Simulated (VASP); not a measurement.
# SnAu5 (e600) (R32) in VASP: relaxation of cell and atoms with PBEsol

Aim: the relaxation of cell and atoms of SnAu5 (e600) with PBEsol.

All numbers are computed with VASP 6.6.1; they aren't measurements. Logs are shortened: lines on timing, memory, paths and dates and some standing lists are left out, and cuts for length are marked.

## 1. The cell of the first run

The structure is trigonal, space group R32 (No. 155). The conventional cell has a = 5.092 Å, b = 5.092 Å, c = 14.333 Å, α = 90.00°, β = 90.00°, γ = 120.00°. Within 3.9 Å of Sn (site symmetry 32) lie 12 Au at 2.94 Å. Au (site symmetry 3) has 9 Au at 2.91 to 2.94 Å and 3 Sn at 2.94 Å within 3.8 Å. Within 3.8 Å of Au (site symmetry 2) lie 10 Au at 2.88 to 2.97 Å and 2 Sn at 2.94 Å.

## 2. Relaxation of cell and atoms, PBEsol

INCAR reads:

```
PREC = Accurate
ENCUT = 600
EDIFF = 1E-6
ISMEAR = 0
SIGMA = 0.1
LREAL = False
LASPH = True
NELM = 100
ALGO = Normal
ISIF = 3
LWAVE = False
LCHARG = False
GGA = PS
IBRION = 2
NSW = 100
EDIFFG = -0.002
```

KPOINTS reads:

```
Automatic mesh
0
Gamma
  9 9 9
```

POSCAR reads:

```
SnAu5
1.0
    2.5460000000      1.4699337854      4.7776666667
   -2.5460000000      1.4699337854      4.7776666667
    0.0000000000     -2.9398675707      4.7776666667
Sn Au
1 5
Direct
    0.0000000000      0.0000000000      0.0000000000
    0.6693000000      0.6693000000      0.6693000000
    0.3307000000      0.3307000000      0.3307000000
    0.5000000000      0.1736500000      0.8263500000
    0.8263500000      0.5000000000      0.1736500000
    0.1736500000      0.8263500000      0.5000000000
```

Potentials or basis: VASP PAW PBE potentials, release 64 (Sn_d, Au).

Started as:

```
> cat potpaw_PBE.64/Sn_d/POTCAR potpaw_PBE.64/Au/POTCAR > POTCAR
> mpirun -np 1 vasp_std > vasp.out
```

OUTCAR:

```text
PREC = Accurate
   ENCUT = 600
   EDIFF = 1E-6
   ISMEAR = 0
   LREAL = False
   LASPH = True
   NELM = 100
   ISIF = 3
   GGA = PS
   IBRION = 2
   NSW = 100
   EDIFFG = -0.002

 ion  position               nearest neighbor table
   1  0.000  0.000  0.000-   2 2.94   2 2.94   3 2.94   3 2.94   2 2.94   3 2.94   6 2.94   6 2.94
                             5 2.94   4 2.94   4 2.94   5 2.94
   2  0.669  0.669  0.669-   5 2.91   4 2.91   6 2.91   1 2.94   1 2.94   1 2.94   3 2.94   3 2.94
                             3 2.94   5 2.94   6 2.94   4 2.94
   3  0.331  0.331  0.331-   4 2.91   5 2.91   6 2.91   1 2.94   1 2.94   1 2.94   2 2.94   2 2.94
                             2 2.94   4 2.94   6 2.94   5 2.94
   4  0.500  0.174  0.826-   6 2.88   5 2.88   3 2.91   2 2.91   1 2.94   1 2.94   3 2.94   2 2.94
                             6 2.97   5 2.97   5 2.97   6 2.97
   5  0.826  0.500  0.174-   6 2.88   4 2.88   2 2.91   3 2.91   1 2.94   1 2.94   2 2.94   3 2.94
                             6 2.97   4 2.97   4 2.97   6 2.97
   6  0.174  0.826  0.500-   5 2.88   4 2.88   3 2.91   2 2.91   1 2.94   1 2.94   3 2.94   2 2.94
                             5 2.97   4 2.97   4 2.97   5 2.97

  LATTYP: Found a trigonal (rhomboedric) cell.
 ALAT       =     5.6097165803
 COS(alpha) =     0.5880306043

  Lattice vectors:

 A1 = (   2.5460000000,   1.4699337854,   4.7776666667)
 A2 = (  -2.5460000000,   1.4699337854,   4.7776666667)
 A3 = (   0.0000000000,  -2.9398675707,   4.7776666667)

Analysis of symmetry for initial positions (statically):
=====================================================================
 Subroutine PRICEL returns:
 Original cell was already a primitive cell.

 Routine SETGRP: Setting up the symmetry group for a
 trigonal (rhombohedral) supercell.

 Subroutine GETGRP returns: Found  6 space group operations
 (whereof  6 operations were pure point group operations)
 out of a pool of 12 trial point group operations.

The static configuration has the point symmetry D_3 .

Analysis of symmetry for dynamics (positions and initial velocities):
=====================================================================
 Subroutine PRICEL returns:
 Original cell was already a primitive cell.

 Routine SETGRP: Setting up the symmetry group for a
 trigonal (rhombohedral) supercell.

 Subroutine GETGRP returns: Found  6 space group operations
 (whereof  6 operations were pure point group operations)
 out of a pool of 12 trial point group operations.

The dynamic configuration has the point symmetry D_3 .

 Subroutine INISYM returns: Found  6 space group operations
 (whereof  6 operations are pure point group operations),
 and found     1 'primitive' translations

----------------------------------------------------------------------------------------

                                     Primitive cell

  volume of cell :     107.2811

  direct lattice vectors                    reciprocal lattice vectors
     2.546000000  1.469933785  4.777666667     0.196386489  0.113383792  0.069769064
    -2.546000000  1.469933785  4.777666667    -0.196386489  0.113383792  0.069769064
     0.000000000 -2.939867571  4.777666667     0.000000000 -0.226767584  0.069769064

  length of vectors
     5.609716580  5.609716580  5.609716580     0.237257791  0.237257791  0.237257791

  position of ions in fractional coordinates (direct lattice)
     0.000000000  0.000000000  0.000000000
     0.669300000  0.669300000  0.669300000
     0.330700000  0.330700000  0.330700000
     0.500000000  0.173650000  0.826350000
     0.826350000  0.500000000  0.173650000
     0.173650000  0.826350000  0.500000000

  ion indices of the primitive-cell ions
   primitive index   ion index
                 1           1
                 2           2
                 3           3
                 4           4
                 5           5
                 6           6

----------------------------------------------------------------------------------------

 KPOINTS: Automatic mesh

Automatic generation of k-mesh.
 Grid dimensions read from file:
 generate k-points for:    9    9    9

 Generating k-lattice:

  Cartesian coordinates                     Fractional coordinates (reciprocal lattice)
     0.021820721  0.012598199  0.007752118     0.111111111  0.000000000  0.000000000
    -0.021820721  0.012598199  0.007752118     0.000000000  0.111111111  0.000000000
     0.000000000 -0.025196398  0.007752118     0.000000000  0.000000000  0.111111111

  Length of vectors
     0.026361977  0.026361977  0.026361977

  Shift w.r.t. Gamma in fractional coordinates (k-lattice)
     0.000000000  0.000000000  0.000000000

 Subroutine IBZKPT returns following result:
 ===========================================

 Found     85 irreducible k-points:

 Following reciprocal coordinates:
            Coordinates               Weight
  0.000000  0.000000  0.000000      1.000000
  0.111111 -0.000000  0.000000      6.000000
  0.222222 -0.000000  0.000000      6.000000
  0.333333 -0.000000  0.000000      6.000000
  0.444444 -0.000000  0.000000      6.000000
  0.111111  0.111111  0.000000      6.000000
[... 16 lines left out ...]
 -0.333333  0.333333  0.000000      6.000000
  0.444444  0.444444 -0.000000      6.000000
 [... further k-points ...]
   k-points           NKPTS =     85   k-points in BZ     NKDIM =     85   number of bands    NBANDS=     41
   number of dos      NEDOS =    301   number of ions     NIONS =      6
   total plane-waves  NPLWV = 110592
   dimension x,y,z NGX =    48 NGY =   48 NGZ =   48
   dimension x,y,z NGXF=    96 NGYF=   96 NGZF=   96
   ions per type =               1   5
   NGX,Y,Z   is equivalent  to a cutoff of  14.22, 14.22, 14.22 a.u.
   NGXF,Y,Z  is equivalent  to a cutoff of  28.45, 28.45, 28.45 a.u.
 SYSTEM =  unknown system
   PREC   = accura    normal or accurate (medium, high low for compatibility)
   ISTART =      0    job   : 0-new  1-cont  2-samecut
   ICHARG =      2    charge: 1-file 2-atom 10-const
   ISPIN  =      1    spin polarized calculation?
   LNONCOLLINEAR =      F non collinear calculations
   LSORBIT =      F    spin-orbit coupling
   LASPH  =      T    aspherical Exc in radial PAW
   ENCUT  =  600.0 eV  44.10 Ry    6.64 a.u.  11.20 11.20 11.20*2*pi/ulx,y,z
   NELM   =    100;   NELMIN=  2; NELMDL= -5     # of ELM steps
   EDIFF  = 0.1E-05   stopping-criterion for ELM
   LREAL  =      F    real-space projection
   EDIFFG = -.2E-02   stopping-criterion for IOM
   NSW    =    100    number of steps for IOM
   IBRION =      2    ionic relax: 0-MD 1-quasi-New 2-CG
   NFREE  =      1    steps in history (QN), initial steepest desc. (CG)
   ISIF   =      3    stress and relaxation
   ISYM   =      2    0-nonsym 1-usesym 2-fastsym
   POTIM  = 0.5000    time-step for ionic-motion
   TEBEG  =    0.0;   TEEND  =   0.0 temperature during run
   PSTRESS=    0.0 pullay stress
   NELECT =      69.0000    total number of electrons
   NUPDOWN=      -1.0000    fix difference up-down
   EMIN   =  10.00;   EMAX   =-10.00  energy-range for DOS
   EFERMI =   0.00;   METHOD = LEGACY
   ISMEAR =     0;   SIGMA  =   0.10  broadening in eV -4-tet -1-fermi 0-gaus
   EFERMI_NEDOS =   21; number of points for ismear=-14 and -15
   IALGO  =     38    algorithm
   IMIX   =      4    mixing-type and parameters
     AMIX     =   0.40;   BMIX     =  1.00
     AMIX_MAG =   1.60;   BMIX_MAG =  1.00
  volume/ion in A,a.u.               =      17.88       120.66
  Fermi-wavevector in a.u.,A,eV,Ry     =   1.413134  2.670437 27.170135  1.996949
  Thomas-Fermi vector in A             =   2.534811
   LORBIT       =      0    0 simple, 1 ext, 2 COOP (PROOUT), +10 PAW based schemes
   GGA     = PS    functional components
   LHFCALC =     F    Hartree Fock is set to
   AEXX    =    0.0000 exact exchange contribution
   IVDW    =     0    specifies the selected vdW correction
   LEPSILON=     F    determine dielectric tensor
   LRPA    =     F    only Hartree local field effects (RPA)
 conjugate gradient relaxation of ions
 non-spin polarized calculation
 Gauss-broadening in eV      SIGMA  =   0.10
  energy-cutoff  :      600.00
  volume of cell :      107.28
 maximum number of plane-waves:      3601
 NGX is ok and might be reduce to    48
   NGX = 23   NGY = 23   NGZ = 23

--------------------------------------- Ionic step        1  -------------------------------------------

 number of electron      68.9999999 magnetization

 Free energy of the ion-electron system (eV)
  ---------------------------------------------------
  ext. energy  EPLUGINS =         0.00000000
  ---------------------------------------------------
  free energy    TOTEN  =       -24.22414509 eV

  energy without entropy =      -24.21677876  energy(sigma->0) =      -24.22046193

------------------------ aborting loop because EDIFF is reached ----------------------------------------

  FORCE on cell =-STRESS in cart. coord.  units (eV):
  Direction    XX          YY          ZZ          XY          YZ          ZX
  --------------------------------------------------------------------------------------
  -------------------------------------------------------------------------------------
  Total       -0.2103100     -0.2103100      0.1149840      0.0000000      0.0000000      0.0000000
  in kB       -3.1408508     -3.1408508      1.7172157      0.0000000      0.0000000      0.0000000
  external PRESSURE =      -1.5214953 kB  Pullay stress =       0.0000000 kB
[... 101 lines left out ...]
  FREE ENERGIE OF THE ION-ELECTRON SYSTEM (eV)
  ---------------------------------------------------
  free  energy   TOTEN  =       -24.2263426535 eV

  energy  without entropy=      -24.2191961430  energy(sigma->0) =      -24.22276940

[... ionic steps 4 to 11 ...]

--------------------------------------- Ionic step       12  -------------------------------------------

 number of electron      69.0000001 magnetization

------------------------ aborting loop because EDIFF is reached ----------------------------------------
[... 75 lines left out ...]
--------------------------------------- Ionic step       14  -------------------------------------------

 number of electron      69.0000001 magnetization

 Free energy of the ion-electron system (eV)
  ---------------------------------------------------
  ext. energy  EPLUGINS =         0.00000000
  ---------------------------------------------------
  free energy    TOTEN  =       -24.22721506 eV

  energy without entropy =      -24.22016730  energy(sigma->0) =      -24.22369118

 E-fermi :   9.6807     XC(G=0): -12.6181

 val. band max:        9.6671739881   @ k =   0.3333  -0.0000   0.0000
 cond. band min:       9.6837097708   @ k =  -0.2222   0.1111   0.1111
 fundamental gap:      0.0165357827
 Fermi energy:         9.6807035049

 k-point     1 :       0.0000    0.0000    0.0000
  band No.  band energies     occupation
      1     -11.9039      2.00000
      2     -11.8939      2.00000
      3     -11.8939      2.00000
      4     -11.8892      2.00000
      5     -11.8892      2.00000
      6      -1.3132      2.00000
[... 1045 lines left out ...]
     40      15.7596      0.00000
     41      16.0766      0.00000

 [... further k-points ...]

------------------------ aborting loop because EDIFF is reached ----------------------------------------

  FORCE on cell =-STRESS in cart. coord.  units (eV):
  Direction    XX          YY          ZZ          XY          YZ          ZX
  --------------------------------------------------------------------------------------
  -------------------------------------------------------------------------------------
  Total       -0.0027149     -0.0027149      0.0012119      0.0000000      0.0000000      0.0000000
  in kB       -0.0405926     -0.0405926      0.0181192      0.0000000      0.0000000      0.0000000
  external PRESSURE =      -0.0210220 kB  Pullay stress =       0.0000000 kB
[... 21 lines left out ...]
  FREE ENERGIE OF THE ION-ELECTRON SYSTEM (eV)
  ---------------------------------------------------
  free  energy   TOTEN  =       -24.2272150562 eV

  energy  without entropy=      -24.2201673025  energy(sigma->0) =      -24.22369118

 reached required accuracy - stopping structural energy minimisation
```

Wall time 54 min (1 thread of Intel Xeon Platinum 8259CL at 2.50GHz (Skylake/Cascade Lake), shared host); peak memory 0.6 GiB.

Results:

| Quantity | Value |
| --- | --- |
| Free energy | -24.2272 eV |
| Relaxed volume | 17.86 Å³/atom |
| Relaxed cell | a = 5.622 Å, b = 5.622 Å, c = 5.622 Å, α = 53.70°, β = 53.70°, γ = 53.70° |
| Space group after relaxing (to 0.05 Å) | R32 (No. 155) |
| Energy gained by relaxing | 0.5 meV/atom |
| Ionic steps | 14 |
| Pressure after relaxing | 0.0 GPa |

The path:
```tsv
step	energy change (eV)	largest force (eV/Å)	pressure (GPa)	volume (Å³)
1	0.0000	0.0966	-0.15	107.28
2	-0.0018	0.0620	0.18	107.02
3	-0.0022	0.0377	0.43	106.83
4	-0.0029	0.0161	-0.06	107.19
5	-0.0029	0.0151	-0.01	107.16
6	-0.0029	0.0135	-0.01	107.16
7	-0.0030	0.0091	0.01	107.14
8	-0.0030	0.0017	0.05	107.12
9	-0.0030	0.0027	0.03	107.13
10	-0.0030	0.0004	-0.10	107.22
11	-0.0031	0.0012	-0.02	107.18
12	-0.0031	0.0006	-0.03	107.18
13	-0.0031	0.0016	0.02	107.15
14	-0.0031	0.0009	0.00	107.16
```

Final structure:
```
Sn Au
1.0
     2.53932    1.46608    4.79728
    -2.53932    1.46608    4.79728
     0.00000   -2.93216    4.79728
Sn Au
1 5
Direct
  0.00000 0.00000 0.00000
  0.67055 0.67055 0.67055
  0.32945 0.32945 0.32945
  0.50000 0.17265 0.82735
  0.82735 0.50000 0.17265
  0.17265 0.82735 0.50000
```

Caveat: the PAW data sets were made with another functional, which shifts forces and pressure a little; spin-orbit coupling is left out, which moves the levels of the heavy elements.
